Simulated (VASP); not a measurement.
# Vibrations of CaF2 (Fluorite) at several levels of theory, part 2 of 3

Aim: the vibrations of CaF2 (Fluorite) at the zone centre, at several levels of theory. The starting structure is a measured crystal structure from the Crystallography Open Database.

VASP 6.6.1.

**2. Modes with LDA (continued)**

Level of this step: LDA; plane waves and PAW (Ca_sv, F) (VASP).

Parts of OUTCAR (step 2):

```text
ion  position               nearest neighbor table
   1  0.000  0.000  0.000-   2 2.31   2 2.31   2 2.31   3 2.31   3 2.31   3 2.31   3 2.31   2 2.31

  LATTYP: Found a face centered cubic cell.
 ALAT       =     5.3371533002

 Subroutine GETGRP returns: Found 48 space group operations
 (whereof 48 operations were pure point group operations)

The static configuration has the point symmetry O_h .

 Found     29 irreducible k-points:

   k-points           NKPTS =     29   k-points in BZ     NKDIM =     29   number of bands    NBANDS=     18

   dimension x,y,z NGX =    28 NGY =   28 NGZ =   28
   dimension x,y,z NGXF=    56 NGYF=   56 NGZF=   56

   ENCUT  =  520.0 eV  38.22 Ry    6.18 a.u.   7.02  7.02  7.02*2*pi/ulx,y,z

   NELECT =      24.0000    total number of electrons

 k-points in reciprocal lattice and weights: Automatic mesh
   0.00000000  0.00000000  0.00000000       0.002
   0.12500000  0.00000000  0.00000000       0.016
   0.25000000  0.00000000  0.00000000       0.016
   0.37500000  0.00000000  0.00000000       0.016
   0.50000000  0.00000000  0.00000000       0.008
   0.12500000  0.12500000  0.00000000       0.012
   0.25000000  0.12500000  0.00000000       0.047
   0.37500000  0.12500000  0.00000000       0.047
   0.50000000  0.12500000  0.00000000       0.047
[...]
-0.37500000  0.50000000  0.12500000       0.023
  -0.25000000  0.50000000  0.25000000       0.012

 average (electrostatic) potential at core
       1 -44.9586       2 -76.5042       3 -76.5042

  Total       -0.0058953     -0.0058953     -0.0058953      0.0000000      0.0000000      0.0000000
  in kB       -0.2485135     -0.2485135     -0.2485135      0.0000000      0.0000000      0.0000000
  external PRESSURE =      -0.2485135 kB  Pullay stress =       0.0000000 kB

  energy-cutoff  :      520.00
  volume of cell :       38.01
      direct lattice vectors                 reciprocal lattice vectors
     0.000000000  2.668576650  2.668576650    -0.187365800  0.187365800  0.187365800
     2.668576650  0.000000000  2.668576650     0.187365800 -0.187365800  0.187365800
     2.668576650  2.668576650  0.000000000     0.187365800  0.187365800 -0.187365800

 POSITION                                       TOTAL-FORCE (eV/Angst)
 -----------------------------------------------------------------------------------
      0.00000      0.00000      0.00000         0.000000     -0.000000      0.000000
      4.00286      4.00286      4.00286         0.000000      0.000000      0.000000
      1.33429      1.33429      1.33429        -0.000000     -0.000000     -0.000000
 -----------------------------------------------------------------------------------
    total drift:                                0.000000      0.000000      0.000000

 MACROSCOPIC STATIC DIELECTRIC TENSOR (including local field effects in DFT)
 ------------------------------------------------------
           2.358861    -0.000000     0.000000
          -0.000000     2.358861     0.000000
           0.000000    -0.000000     2.358861
 ------------------------------------------------------

 PIEZOELECTRIC TENSOR (including local field effects)  for field in x, y, z        (C/m^2)
          XX          YY          ZZ          XY          YZ          ZX
  --------------------------------------------------------------------------------
  x     0.00000     0.00000     0.00000     0.00000     0.00000     0.00000
  y     0.00000     0.00000     0.00000     0.00000     0.00000     0.00000
  z     0.00000     0.00000     0.00000     0.00000     0.00000     0.00000

 BORN EFFECTIVE CHARGES (including local field effects) (in |e|, cummulative output)
 ---------------------------------------------------------------------------------
 ion    1
    1     2.37711     0.00000     0.00000
    2     0.00000     2.37711     0.00000
    3     0.00000     0.00000     2.37711
 ion    2
    1    -1.18855     0.00000     0.00000
    2     0.00000    -1.18855     0.00000
    3     0.00000     0.00000    -1.18855
 ion    3
    1    -1.18855     0.00000     0.00000
    2     0.00000    -1.18855     0.00000
    3     0.00000     0.00000    -1.18855

 Eigenvectors and eigenvalues of the dynamical matrix
 ----------------------------------------------------

   1 f  =   10.178711 THz    63.954727 2PiTHz  339.525249 cm-1    42.095747 meV
             X         Y         Z           dx          dy          dz
      0.000000  0.000000  0.000000    -0.000000   -0.000000   -0.000000
      4.002865  4.002865  4.002865    -0.703318   -0.035831    0.063713
      1.334288  1.334288  1.334288     0.703318    0.035831   -0.063713

   2 f  =   10.178711 THz    63.954727 2PiTHz  339.525249 cm-1    42.095747 meV
             X         Y         Z           dx          dy          dz
      0.000000  0.000000  0.000000     0.000000   -0.000000    0.000000
      4.002865  4.002865  4.002865     0.063342    0.008851    0.704208
      1.334288  1.334288  1.334288    -0.063342   -0.008851   -0.704208

   3 f  =   10.178711 THz    63.954727 2PiTHz  339.525249 cm-1    42.095747 meV
             X         Y         Z           dx          dy          dz
      0.000000  0.000000  0.000000     0.000000    0.000000    0.000000
      4.002865  4.002865  4.002865     0.036482   -0.706143    0.005594
      1.334288  1.334288  1.334288    -0.036482    0.706143   -0.005594

   4 f  =    8.455248 THz    53.125890 2PiTHz  282.036717 cm-1    34.968080 meV
             X         Y         Z           dx          dy          dz
      0.000000  0.000000  0.000000     0.060997    0.047614    0.693558
      4.002865  4.002865  4.002865    -0.044267   -0.034555   -0.503330
      1.334288  1.334288  1.334288    -0.044267   -0.034555   -0.503330

   5 f  =    8.455248 THz    53.125890 2PiTHz  282.036717 cm-1    34.968080 meV
             X         Y         Z           dx          dy          dz
      0.000000  0.000000  0.000000     0.604168   -0.348047   -0.029241
      4.002865  4.002865  4.002865    -0.438458    0.252585    0.021221
      1.334288  1.334288  1.334288    -0.438458    0.252585    0.021221

   6 f  =    8.455248 THz    53.125890 2PiTHz  282.036717 cm-1    34.968080 meV
             X         Y         Z           dx          dy          dz
      0.000000  0.000000  0.000000    -0.343905   -0.602998    0.071643
      4.002865  4.002865  4.002865     0.249580    0.437609   -0.051993
      1.334288  1.334288  1.334288     0.249580    0.437609   -0.051993

   7 f/i=    0.002911 THz     0.018292 2PiTHz    0.097108 cm-1     0.012040 meV
             X         Y         Z           dx          dy          dz
      0.000000  0.000000  0.000000    -0.478435    0.445870    0.292042
      4.002865  4.002865  4.002865    -0.329627    0.307191    0.201208
      1.334288  1.334288  1.334288    -0.329627    0.307191    0.201208

   8 f/i=    0.002911 THz     0.018292 2PiTHz    0.097108 cm-1     0.012040 meV
             X         Y         Z           dx          dy          dz
      0.000000  0.000000  0.000000     0.212693   -0.200131    0.653987
      4.002865  4.002865  4.002865     0.146539   -0.137884    0.450577
      1.334288  1.334288  1.334288     0.146539   -0.137884    0.450577

   9 f/i=    0.002911 THz     0.018292 2PiTHz    0.097108 cm-1     0.012040 meV
             X         Y         Z           dx          dy          dz
      0.000000  0.000000  0.000000    -0.488724   -0.523581   -0.001279
      4.002865  4.002865  4.002865    -0.336716   -0.360731   -0.000881
      1.334288  1.334288  1.334288    -0.336716   -0.360731   -0.000881

 MACROSCOPIC STATIC DIELECTRIC TENSOR IONIC CONTRIBUTION
 ------------------------------------------------------
           4.714097    -0.000000    -0.000000
          -0.000000     4.714097    -0.000000
          -0.000000    -0.000000     4.714097
 ------------------------------------------------------

 ELASTIC MODULI CONTR FROM IONIC RELAXATION (kBar)
 Direction    XX          YY          ZZ          XY          YZ          ZX
 --------------------------------------------------------------------------------
 XX           0.0000      0.0000      0.0000      0.0000      0.0000      0.0000
 YY           0.0000      0.0000      0.0000      0.0000      0.0000      0.0000
 ZZ           0.0000      0.0000      0.0000      0.0000      0.0000      0.0000
 XY           0.0000      0.0000      0.0000   -133.3613     -0.0000      0.0000
 YZ           0.0000      0.0000      0.0000     -0.0000   -133.3613      0.0000
 ZX           0.0000      0.0000      0.0000      0.0000      0.0000   -133.3613
 --------------------------------------------------------------------------------

 PIEZOELECTRIC TENSOR IONIC CONTR  for field in x, y, z        (C/m^2)
          XX          YY          ZZ          XY          YZ          ZX
  --------------------------------------------------------------------------------
  x     0.00000     0.00000     0.00000     0.00000     0.00000     0.00000
  y     0.00000     0.00000     0.00000    -0.00000    -0.00000    -0.00000
  z     0.00000     0.00000     0.00000    -0.00000    -0.00000     0.00000
```

Energies printed during the response cycles are not total energies of the cell.

LDA: the zone-centre modes are T2g 339.5, T1u 282.0 cm⁻¹.

**3. Modes with LDA at the measured cell**

A relaxation of the atoms in the fixed cell, not shown, had nothing to move.

INCAR

```
SYSTEM = CaF2
PREC = Accurate
ENCUT = 520
EDIFF = 1E-08
NELM = 100
ISMEAR = 0
SIGMA = 0.03
LREAL = .FALSE.
ALGO = Normal
GGA = CA
NBANDS = 18
LORBIT = 11
LWAVE = .FALSE.
LCHARG = .FALSE.
KPAR = 2
IBRION = 8
LEPSILON = .TRUE.
ISIF = 2
```

POSCAR

```
CaF2
1.0
    0.0000000000      2.7310000000      2.7310000000
    2.7310000000      0.0000000000      2.7310000000
    2.7310000000      2.7310000000      0.0000000000
Ca F
1 2
Direct
    0.0000000000      0.0000000000      0.0000000000
    0.7500000000      0.7500000000      0.7500000000
    0.2500000000      0.2500000000      0.2500000000
```

KPOINTS

```
Automatic mesh
0
Gamma
8 8 8
0 0 0
```

Potentials, in the order of the species: Ca_sv and F (LDA family, release 64).

Started as:

```console
$ mpirun -np 2 vasp_std
```

Output:

```text
[... set-up lines as in an earlier step ...]
 entering main loop
       N       E                     dE             d eps       ncg     rms          rms(c)
DAV:   1     0.215394908407E+03    0.21539E+03   -0.13717E+04  1044   0.135E+03
DAV:   2    -0.914605234197E+01   -0.22454E+03   -0.21904E+03  1280   0.358E+02
DAV:   3    -0.198660435395E+02   -0.10720E+02   -0.10678E+02  1158   0.841E+01
DAV:   4    -0.202362616910E+02   -0.37022E+00   -0.36996E+00  1680   0.125E+01
[...]
DAV:  13    -0.189578549109E+02   -0.33745E-07   -0.11929E-06  1150   0.107E-02    0.241E-03
DAV:  14    -0.189578548157E+02    0.95135E-07   -0.49983E-07  1136   0.519E-03    0.175E-04
DAV:  15    -0.189578548170E+02   -0.12769E-08   -0.11262E-08   848   0.113E-03
   1 F= -.18957855E+02 E0= -.18957855E+02  d E =-.269047E-14
 Linear response reoptimize wavefunctions to high precision
DAV:   1    -0.189578548172E+02   -0.17599E-09   -0.29726E-09   968   0.405E-04
DAV:   2    -0.189578548172E+02   -0.90949E-12   -0.20020E-10   562   0.113E-04
 Linear response G [H, r] |phi>, progress :
  Direction:   1
[...]
RMM:  27    -0.407222513022E+00   -0.26849E-07    0.16503E-07  4073   0.564E-05    0.104E-05
 first order change of Fermi-energy  -0.18771E-04
 force on displaced ion       1 direction 1 :  -3.885   0.000   0.000
 Born effective charge ion    1 direction 1 :   2.361   0.000   0.000
 Linear response progress:
  Degree of freedom:   2/  2
       N       E                     dE             d eps       ncg     rms          rms(c)
RMM:   1    -0.534272911940E+00   -0.53427E+00    0.50772E-01  6683   0.447E+00
RMM:   2    -0.523025696999E+00    0.11247E-01   -0.15881E-02  5693   0.930E-01    0.843E-02
RMM:   3    -0.524264987201E+00   -0.12393E-02   -0.14089E-03  6884   0.203E-01    0.443E-02
RMM:   4    -0.525859787170E+00   -0.15948E-02   -0.62978E-04  6695   0.128E-01    0.997E-03
[...]
RMM:  15    -0.525955926422E+00   -0.34882E-07   -0.28490E-08  8770   0.222E-05    0.122E-06
RMM:  16    -0.525955908494E+00    0.17928E-07    0.25057E-08  8498   0.112E-05    0.119E-06
RMM:  17    -0.525955910858E+00   -0.23643E-08   -0.76315E-09  8169   0.576E-06    0.700E-07
 first order change of Fermi-energy   0.40123E-04
 force on displaced ion       2 direction 1 :  -4.140   0.000   0.000
 Born effective charge ion    2 direction 1 :  -1.181   0.000   0.000
 Born effective charges drift removed
 Linear response finished
```

Run time: 6.8 min. Hardware: 2 MPI ranks of Intel Xeon Platinum 8488C (Sapphire Rapids), shared host; peak memory 0.74 GiB.

OUTCAR, selected parts (step 3):

```text
  Total       -1.5415452     -1.5415452     -1.5415452      0.0000000      0.0000000      0.0000000
  in kB      -60.6277913    -60.6277913    -60.6277913      0.0000000      0.0000000      0.0000000
  external PRESSURE =     -60.6277913 kB  Pullay stress =       0.0000000 kB

 POSITION                                       TOTAL-FORCE (eV/Angst)
 -----------------------------------------------------------------------------------
      0.00000      0.00000      0.00000         0.000000      0.000000     -0.000000
      4.09650      4.09650      4.09650        -0.000000     -0.000000     -0.000000
      1.36550      1.36550      1.36550         0.000000      0.000000      0.000000
 -----------------------------------------------------------------------------------
    total drift:                                0.000000     -0.000000      0.000000

 MACROSCOPIC STATIC DIELECTRIC TENSOR (including local field effects in DFT)
 ------------------------------------------------------
           2.313266    -0.000000     0.000000
           0.000000     2.313266     0.000000
          -0.000000    -0.000000     2.313266
 ------------------------------------------------------

 MACROSCOPIC STATIC DIELECTRIC TENSOR IONIC CONTRIBUTION
 ------------------------------------------------------
           6.385488     0.000000     0.000000
           0.000000     6.385488     0.000000
           0.000000     0.000000     6.385488
 ------------------------------------------------------

[... 1 part as in an earlier step ...]

[... 1 further part left out ...]
```

With LDA at the measured cell the modes are T2g 301.4, T1u 232.4 cm⁻¹; the largest shift is -49.6 cm⁻¹, in T1u, from LDA.

**4. Modes with PBEsol**

PBEsol restores the gradient expansion of exchange and is tuned for the cells of solids. The cell comes from a relaxation at this level, not shown (39.97 Å³).

INCAR, as its differences from that of step 3:

```diff
@@ -9,3 +9,3 @@
 ALGO = Normal
-GGA = CA
+GGA = PS
 NBANDS = 18
```

POSCAR

```
CaF2
1.0
    0.0000000000      2.7137062880      2.7137062880
    2.7137062880      0.0000000000      2.7137062880
    2.7137062880      2.7137062880      0.0000000000
Ca F
1 2
Direct
    0.0000000000      0.0000000000      0.0000000000
    0.7500000000      0.7500000000      0.7500000000
    0.2500000000      0.2500000000      0.2500000000
```

KPOINTS is that of step 3.

Potentials, in the order of the species: Ca_sv and F (PBE family, release 64).

Started as:

```console
$ mpirun -np 2 vasp_std
```

Output:

```text
[banner, memory and clock lines left out]
running    2 mpi-ranks, on    1 nodes
[...]
|                                                                             |
|               ----> ADVICE to this user running VASP <----                  |
|                                                                             |
|     You enforced a specific xc type in the INCAR file but a different       |
|     [... a line on the potential file left out ...]
|     I HOPE YOU KNOW WHAT YOU ARE DOING!                                     |
|                                                                             |

 LDA part: xc-table for (Slater+PW92), standard interpolation
 POSCAR, INCAR and KPOINTS ok, starting setup
[...]
entering main loop
       N       E                     dE             d eps       ncg     rms          rms(c)
DAV:   1     0.219402184880E+03    0.21940E+03   -0.13527E+04  1044   0.135E+03
DAV:   2    -0.790246110976E+01   -0.22730E+03   -0.22053E+03  1284   0.364E+02
[...]
RMM:  28    -0.410260295578E+00   -0.48953E-07   -0.13129E-07  4401   0.568E-05    0.250E-05
 first order change of Fermi-energy   0.61765E-04
 force on displaced ion       1 direction 1 :  -4.624   0.000   0.000
 Born effective charge ion    1 direction 1 :   2.370   0.000   0.000
 Linear response progress:
  Degree of freedom:   2/  2
       N       E                     dE             d eps       ncg     rms          rms(c)
RMM:   1    -0.541074060688E+00   -0.54107E+00    0.52364E-01  6728   0.447E+00
RMM:   2    -0.529841205922E+00    0.11233E-01   -0.15714E-02  5706   0.929E-01    0.834E-02
RMM:   3    -0.531201971925E+00   -0.13608E-02   -0.14335E-03  6905   0.205E-01    0.458E-02
RMM:   4    -0.532974449429E+00   -0.17725E-02   -0.61845E-04  6739   0.130E-01    0.114E-02
[...]
RMM:  14    -0.533087961501E+00   -0.49398E-07    0.35625E-08  8953   0.491E-05    0.544E-06
RMM:  15    -0.533088002021E+00   -0.40521E-07    0.61944E-08  8651   0.249E-05    0.140E-06
RMM:  16    -0.533087997160E+00    0.48617E-08    0.89148E-09  8675   0.126E-05    0.152E-06
 first order change of Fermi-energy   0.37247E-04
 force on displaced ion       2 direction 1 :  -4.698   0.000   0.000
 Born effective charge ion    2 direction 1 :  -1.186   0.000   0.000
 Born effective charges drift removed
 Linear response finished
```

Elapsed: 9.4 min, on 2 MPI ranks; peak memory 0.75 GiB.

OUTCAR, selected parts (step 4):

```text
  Total       -0.0098370     -0.0098370     -0.0098370      0.0000000      0.0000000      0.0000000
  in kB       -0.3943258     -0.3943258     -0.3943258      0.0000000      0.0000000      0.0000000
  external PRESSURE =      -0.3943258 kB  Pullay stress =       0.0000000 kB

 POSITION                                       TOTAL-FORCE (eV/Angst)
 -----------------------------------------------------------------------------------
      0.00000      0.00000      0.00000         0.000000     -0.000000     -0.000000
      4.07056      4.07056      4.07056        -0.000000     -0.000000     -0.000000
      1.35685      1.35685      1.35685         0.000000      0.000000      0.000000
 -----------------------------------------------------------------------------------
    total drift:                                0.000000     -0.000000      0.000000

 MACROSCOPIC STATIC DIELECTRIC TENSOR (including local field effects in DFT)
 ------------------------------------------------------
           2.311820    -0.000000     0.000000
           0.000000     2.311820     0.000000
          -0.000000     0.000000     2.311820
 ------------------------------------------------------

 MACROSCOPIC STATIC DIELECTRIC TENSOR IONIC CONTRIBUTION
 ------------------------------------------------------
           5.516280     0.000000     0.000000
           0.000000     5.516280     0.000000
           0.000000     0.000000     5.516280
 ------------------------------------------------------

[... 1 part as in an earlier step ...]

[... 1 further part left out ...]
```

With PBEsol the modes are T2g 318.7, T1u 253.5 cm⁻¹; the largest shift is -28.5 cm⁻¹, in T1u, from LDA.

[end of part 2 of 3]

[Lines on the potential files, build, host, timing and source positions are cut from VASP's logs without a mark.]

[Logs are printed without paths, hosts, clocks, repeated set-up lines and the standing remarks that a program may print on its own settings, such as how far it seeks lower states.]

[Hosts, paths, dates, database ids (printed as entryN), source tags and the programs' standing remarks are cut or masked in the printed files.]
